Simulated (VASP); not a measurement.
# TaRu (P4/mmm) in VASP: a series of runs

TaRu is run at these levels: r2SCAN; tasks: single point.

Everything below comes from runs of VASP 6.6.1. Logs are shortened: lines on timing, memory, paths and dates and some standing lists are left out, and cuts for length are marked.

### 1 The cell of the first run

Symmetry: P4/mmm, No. 123, tetragonal system. The conventional cell has a = 2.996 Å, b = 2.996 Å, c = 3.187 Å, α = 90.00°, β = 90.00°, γ = 90.00°. Ta (site symmetry 4/mmm) has 8 Ru at 2.65 Å and 6 Ta at 3.00 to 3.19 Å within 3.5 Å. Within 3.5 Å of Ru (site symmetry 4/mmm) lie 8 Ta at 2.65 Å and 6 Ru at 3.00 to 3.19 Å.

### 2 Single point, r2SCAN (strain -0.0600 x Voigt [1, 1, 0, 0, 0, 0])

POSCAR reads:

```
TaRu
1.0
    2.9957800000      0.0000000000      0.0000000000
    0.0000000000      2.9957800000      0.0000000000
    0.0000000000      0.0000000000      3.1870000000
Ta Ru
1 1
Direct
    0.5000000000      0.5000000000      0.5000000000
    0.0000000000      0.0000000000      0.0000000000
```

INCAR.step1 reads:

```
SYSTEM = TaRu
PREC = Accurate ; ENCUT = 520
ISMEAR = 0 ; SIGMA = 0.15
LREAL = .FALSE. ; LASPH = .TRUE.
NELM = 60 ; NBANDS = 20
GGA = PE ; ALGO = Normal
EDIFF = 1E-4 ; LWAVE = .TRUE.
LCHARG = .FALSE.
```

INCAR.step2 reads:

```
SYSTEM = TaRu
PREC = Accurate ; ENCUT = 520
EDIFF = 1E-6 ; ISMEAR = 0
SIGMA = 0.15 ; LREAL = .FALSE.
LASPH = .TRUE. ; NELM = 60
ALGO = Normal ; ISIF = 2
LWAVE = .FALSE. ; LCHARG = .FALSE.
METAGGA = R2SCAN ; LMIXTAU = .TRUE.
NBANDS = 20 ; ISTART = 1
```

KPOINTS reads:

```
regular mesh
0
G
  16 16 16
  0 0 0
```

Potentials or basis: VASP PAW PBE potentials, release 64 (Ta_pv, Ru_pv).

Command:

```bash
$ cat potpaw_PBE.64/Ta_pv/POTCAR potpaw_PBE.64/Ru_pv/POTCAR > POTCAR
$ cp INCAR.step1 INCAR
$ mpirun -np 1 vasp_std > vasp.out
$ cp INCAR.step2 INCAR
$ mpirun -np 1 vasp_std > vasp.out
```

OUTCAR:

```text
SYSTEM = TaRu
   PREC = Accurate
   ENCUT = 520
   EDIFF = 1E-6
   ISMEAR = 0
   LREAL = .FALSE.
   LASPH = .TRUE.
   NELM = 60
   ISIF = 2
   METAGGA = R2SCAN
   ISTART = 1

 ion  position               nearest neighbor table
   1  0.500  0.500  0.500-   2 2.65   2 2.65   2 2.65   2 2.65   2 2.65   2 2.65   2 2.65   2 2.65

   2  0.000  0.000  0.000-   1 2.65   1 2.65   1 2.65   1 2.65   1 2.65   1 2.65   1 2.65   1 2.65

  LATTYP: Found a simple tetragonal cell.
 ALAT       =     2.9957800000
 C/A-ratio  =     1.0638297872

  Lattice vectors:

 A1 = (   2.9957800000,   0.0000000000,   0.0000000000)
 A2 = (   0.0000000000,   2.9957800000,   0.0000000000)
 A3 = (   0.0000000000,   0.0000000000,   3.1870000000)

Analysis of symmetry for initial positions (statically):
=====================================================================
 Subroutine PRICEL returns:
 Original cell was already a primitive cell.

 Routine SETGRP: Setting up the symmetry group for a
 simple tetragonal supercell.

 Subroutine GETGRP returns: Found 16 space group operations
 (whereof 16 operations were pure point group operations)
 out of a pool of 16 trial point group operations.

The static configuration has the point symmetry D_4h.

Analysis of symmetry for dynamics (positions and initial velocities):
=====================================================================
 Subroutine PRICEL returns:
 Original cell was already a primitive cell.

 Routine SETGRP: Setting up the symmetry group for a
 simple tetragonal supercell.

 Subroutine GETGRP returns: Found 16 space group operations
 (whereof 16 operations were pure point group operations)
 out of a pool of 16 trial point group operations.

The dynamic configuration has the point symmetry D_4h.

 Subroutine INISYM returns: Found 16 space group operations
 (whereof 16 operations are pure point group operations),
 and found     1 'primitive' translations

----------------------------------------------------------------------------------------

                                     Primitive cell

  volume of cell :      28.6024

  direct lattice vectors                    reciprocal lattice vectors
     2.995780000  0.000000000  0.000000000     0.333802883  0.000000000  0.000000000
     0.000000000  2.995780000  0.000000000     0.000000000  0.333802883  0.000000000
     0.000000000  0.000000000  3.187000000     0.000000000  0.000000000  0.313774710

  length of vectors
     2.995780000  2.995780000  3.187000000     0.333802883  0.333802883  0.313774710

  position of ions in fractional coordinates (direct lattice)
[... 79 lines left out ...]
   EDIFF  = 0.1E-05   stopping-criterion for ELM
   LREAL  =      F    real-space projection
   EDIFFG = 0.1E-04   stopping-criterion for IOM
   NSW    =      0    number of steps for IOM
   IBRION =     -1    ionic relax: 0-MD 1-quasi-New 2-CG
   NFREE  =      0    steps in history (QN), initial steepest desc. (CG)
   ISIF   =      2    stress and relaxation
   ISYM   =      2    0-nonsym 1-usesym 2-fastsym
   POTIM  = 0.5000    time-step for ionic-motion
   TEBEG  =    0.0;   TEEND  =   0.0 temperature during run
   PSTRESS=    0.0 pullay stress
   NELECT =      25.0000    total number of electrons
   NUPDOWN=      -1.0000    fix difference up-down
   EMIN   =  10.00;   EMAX   =-10.00  energy-range for DOS
   EFERMI =   0.00;   METHOD = LEGACY
   ISMEAR =     0;   SIGMA  =   0.15  broadening in eV -4-tet -1-fermi 0-gaus
   EFERMI_NEDOS =   21; number of points for ismear=-14 and -15
   IALGO  =     38    algorithm
   IMIX   =      4    mixing-type and parameters
     AMIX     =   0.40;   BMIX     =  1.00
     AMIX_MAG =   1.60;   BMIX_MAG =  1.00
  volume/ion in A,a.u.               =      14.30        96.51
  Fermi-wavevector in a.u.,A,eV,Ry     =   1.565264  2.957920 33.334963  2.450051
  Thomas-Fermi vector in A             =   2.667766
   LORBIT       =      0    0 simple, 1 ext, 2 COOP (PROOUT), +10 PAW based schemes
   METAGGA = R2SCAN    functional components
   LHFCALC =     F    Hartree Fock is set to
   AEXX    =    0.0000 exact exchange contribution
   IVDW    =     0    specifies the selected vdW correction
   LEPSILON=     F    determine dielectric tensor
   LRPA    =     F    only Hartree local field effects (RPA)
 non-spin polarized calculation
 Gauss-broadening in eV      SIGMA  =   0.15
  energy-cutoff  :      520.00
  volume of cell :       28.60
 maximum number of plane-waves:       804
 NGX is ok and might be reduce to    24
   NGX = 11   NGY = 11   NGZ = 11

 number of electron      24.9999993 magnetization

 Free energy of the ion-electron system (eV)
  ---------------------------------------------------
  ext. energy  EPLUGINS =         0.00000000
  ---------------------------------------------------
  free energy    TOTEN  =       -74.41584550 eV

  energy without entropy =      -74.39636464  energy(sigma->0) =      -74.40610507

 E-fermi :  10.8541     XC(G=0): -15.1328

 val. band max:       10.8519918655   @ k =   0.4375   0.4375   0.0625
 cond. band min:      10.8558501944   @ k =   0.3750   0.0625   0.3125
 fundamental gap:      0.0038583289
 Fermi energy:        10.8540919317

 k-point     1 :       0.0000    0.0000    0.0000
  band No.  band energies     occupation
      1     -33.9507      2.00000
      2     -33.9223      2.00000
      3     -33.9223      2.00000
      4     -25.2527      2.00000
      5     -25.1401      2.00000
      6     -25.1401      2.00000
[... 541 lines left out ...]
     19      19.3299      0.00000
     20      21.3620      0.00000

 [... further k-points ...]

------------------------ aborting loop because EDIFF is reached ----------------------------------------

  FORCE on cell =-STRESS in cart. coord.  units (eV):
  Direction    XX          YY          ZZ          XY          YZ          ZX
  --------------------------------------------------------------------------------------
  -------------------------------------------------------------------------------------
  Total        5.3451794      5.3451794      6.6378792      0.0000000      0.0000000      0.0000000
  in kB      299.4132203    299.4132203    371.8245226      0.0000000      0.0000000      0.0000000
  external PRESSURE =     323.5503211 kB  Pullay stress =       0.0000000 kB

 VOLUME and BASIS-vectors are now :
 -----------------------------------------------------------------------------
  energy-cutoff  :      520.00
  volume of cell :       28.60
      direct lattice vectors                 reciprocal lattice vectors
     2.995780000  0.000000000  0.000000000     0.333802883  0.000000000  0.000000000
     0.000000000  2.995780000  0.000000000     0.000000000  0.333802883  0.000000000
     0.000000000  0.000000000  3.187000000     0.000000000  0.000000000  0.313774710

 POSITION                                       TOTAL-FORCE (eV/Angst)
 -----------------------------------------------------------------------------------
      1.49789      1.49789      1.59350         0.000000      0.000000      0.000000
      0.00000      0.00000      0.00000         0.000000      0.000000      0.000000
 -----------------------------------------------------------------------------------
    total drift:                                0.000000      0.000000     -0.000000

  FREE ENERGIE OF THE ION-ELECTRON SYSTEM (eV)
  ---------------------------------------------------
  free  energy   TOTEN  =       -74.4158454990 eV

  energy  without entropy=      -74.3963646383  energy(sigma->0) =      -74.40610507
```

OSZICAR.step1:

```text
N       E                     dE             d eps       ncg     rms          rms(c)
DAV:   1     0.231260521129E+03    0.23126E+03   -0.14228E+04 16216   0.131E+03
DAV:   2    -0.166647673172E+02   -0.24793E+03   -0.24246E+03 17468   0.404E+02
DAV:   3    -0.222618074914E+02   -0.55970E+01   -0.55422E+01 19164   0.625E+01
DAV:   4    -0.222994249149E+02   -0.37617E-01   -0.37514E-01 19204   0.519E+00
DAV:   5    -0.222998627130E+02   -0.43780E-03   -0.43756E-03 19176   0.520E-01    0.219E+01
DAV:   6    -0.215326405270E+02    0.76722E+00   -0.14886E+00 18776   0.108E+01    0.968E+00
DAV:   7    -0.214573002836E+02    0.75340E-01   -0.16970E+00 17968   0.747E+00    0.456E+00
DAV:   8    -0.213024914931E+02    0.15481E+00   -0.84773E-01 17752   0.580E+00    0.744E-01
DAV:   9    -0.212996737351E+02    0.28178E-02   -0.11780E-02 18852   0.892E-01    0.187E-01
DAV:  10    -0.212996723949E+02    0.13402E-05   -0.28936E-04 18640   0.152E-01
   1 F= -.21299672E+02 E0= -.21289064E+02  d E =-.212172E-01
```

Run time: 11 min. Hardware: 1 thread of Oxide Virtual Turin-like, shared host; peak memory 0.31 GiB.

What came out:

```yaml
Free_energy: -74.4158 eV
Pressure: 32.4 GPa
Band_gap_on_the_k_mesh: zero (an odd number of electrons rules out a gap without spin polarisation)
```

Caveat: the cell differs from its parent crystal (strain -0.0600 x Voigt [1, 1, 0, 0, 0, 0]); the stress differs along the axes, from 30 to 37 GPa; the PAW data sets were made with another functional, which shifts forces and pressure a little; spin-orbit coupling is left out, which moves the levels of the heavy elements.

### 3 Single point, r2SCAN (strain -0.0450 x Voigt [1, 1, 0, 0, 0, 0])

POSCAR reads:

```
TaRu
1.0
    3.0435850000      0.0000000000      0.0000000000
    0.0000000000      3.0435850000      0.0000000000
    0.0000000000      0.0000000000      3.1870000000
Ta Ru
1 1
Direct
    0.5000000000      0.5000000000      0.5000000000
    0.0000000000      0.0000000000      0.0000000000
```

INCAR.step1 reads:

```
ALGO     = Normal         # electronic algorithm
EDIFF    = 1E-4           # SCF threshold, eV
ENCUT    = 520            # plane-wave cutoff, eV
GGA      = PE             # functional
ISMEAR   = 0              # smearing method
LASPH    = True           # aspherical terms in the spheres
LCHARG   = False          # write CHGCAR
LREAL    = False          # projectors in reciprocal space
LWAVE    = True           # write WAVECAR
NBANDS   = 20             # bands
NELM     = 60             # most SCF steps
PREC     = Accurate       # precision mode
SIGMA    = 0.15           # smearing width, eV
```

INCAR.step2 reads:

```
ALGO     = Normal         # electronic algorithm
EDIFF    = 1E-7           # SCF threshold, eV
ENCUT    = 520            # plane-wave cutoff, eV
ISIF     = 2              # what is computed and relaxed
ISMEAR   = 0              # smearing method
ISTART   = 1            
LASPH    = True           # aspherical terms in the spheres
LCHARG   = True           # write CHGCAR
LELF     = True           # ELF
LMIXTAU  = True         
LREAL    = False          # projectors in reciprocal space
LVHAR    = True         
LWAVE    = False          # write WAVECAR
METAGGA  = R2SCAN         # meta-GGA
NBANDS   = 20             # bands
NELM     = 60             # most SCF steps
PREC     = Accurate       # precision mode
SIGMA    = 0.15           # smearing width, eV
```

KPOINTS reads:

```
k-points
0
Gamma
  16 16 16
```

Potentials or basis: VASP PAW PBE potentials, release 64 (Ta_pv, Ru_pv).

Command:

```bash
$ cat potpaw_PBE.64/Ta_pv/POTCAR potpaw_PBE.64/Ru_pv/POTCAR > POTCAR
$ cp INCAR.step1 INCAR
$ mpirun -np 1 vasp_std > vasp.out
$ cp INCAR.step2 INCAR
$ mpirun -np 1 vasp_std > vasp.out
```

It took 8.4 min on 1 thread of Oxide Virtual Turin-like, shared host; peak memory 0.31 GiB.

Results (log left out):

```
Free energy            : -74.5521 eV
Pressure               : 20.4 GPa
Band gap on the k mesh : zero (an odd number of electrons rules out a gap without spin polarisation)
```

Stress tensor (GPa, compression positive):
```
17.74  0.00  0.00
 0.00 17.74  0.00
 0.00  0.00 25.70
```

Levels at points of the mesh, in eV from the Fermi level:
```
           k point  band 9  band 10  band 11  band 12  band 13  band 14  band 15  band 16
(0.00, 0.00, 0.00)   -6.85    -2.92    -2.92    -2.49     0.80     1.55     4.66     4.69
(0.50, 0.00, 0.00)   -4.49    -3.04    -2.78    -2.75    -1.74    -0.50     0.12     1.40
(0.50, 0.50, 0.00)   -5.14    -5.14    -0.13     0.67     0.87     0.87     2.44     5.00
(0.00, 0.00, 0.50)   -4.66    -3.02    -2.64    -2.64    -1.57     0.26     0.26     0.54
(0.50, 0.00, 0.50)   -4.60    -4.55    -0.60     0.22     0.44     0.53     1.52     4.64
(0.50, 0.50, 0.50)   -4.28    -3.60    -3.30    -3.30    -0.37    -0.05     4.66     5.22
```

Caveat: the cell differs from its parent crystal (strain -0.0450 x Voigt [1, 1, 0, 0, 0, 0]); the stress differs along the axes, from 18 to 26 GPa; the PAW data sets were made with another functional, which shifts forces and pressure a little; spin-orbit coupling is left out, which moves the levels of the heavy elements.

(Continued in part 2 of 2.)
